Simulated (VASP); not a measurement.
Input of a VASP 6.6.1 run:

INCAR

```
PREC = Accurate
ENCUT = 520
EDIFF = 1E-7
ISMEAR = -1
SIGMA = 0.1
LREAL = F
LASPH = T
NELM = 80
ALGO = Normal
ISIF = 2
LWAVE = F
LCHARG = F
GGA = PS
NBANDS = 16
```

File KPOINTS:

```
Automatic mesh
0
Gamma
  7 7 7
```

POSCAR

```
SbPb
1.0
    0.0000000000      3.1331128673      3.1331128673
    3.1331128673      0.0000000000      3.1331128673
    3.1331128673      3.1331128673      0.0000000000
Sb Pb
1 1
Direct
    0.5000000000      0.5000000000      0.5000000000
    0.0000000000      0.0000000000      0.0000000000
```

Potentials or basis: VASP PAW PBE potentials, release 64 (Sb, Pb_d).

Run with:

```sh
$ cat potpaw_PBE.64/Sb/POTCAR potpaw_PBE.64/Pb_d/POTCAR > POTCAR
$ mpirun -np 1 vasp_std > vasp.out
```

Estimate the band gap on the k mesh.

zero (an odd number of electrons rules out a gap without spin polarisation).

What does it give for the pressure?

-0.1 GPa.

Caveat: the PAW data sets were made with another functional, which shifts forces and pressure a little; spin-orbit coupling is left out, which moves the levels of the heavy elements.

Time and hardware: the PBEsol single point behind this (2 atoms in its input) took 34 s (wall time) on one MPI rank of Intel Xeon 8259CL. The host was shared, so the time is rough.
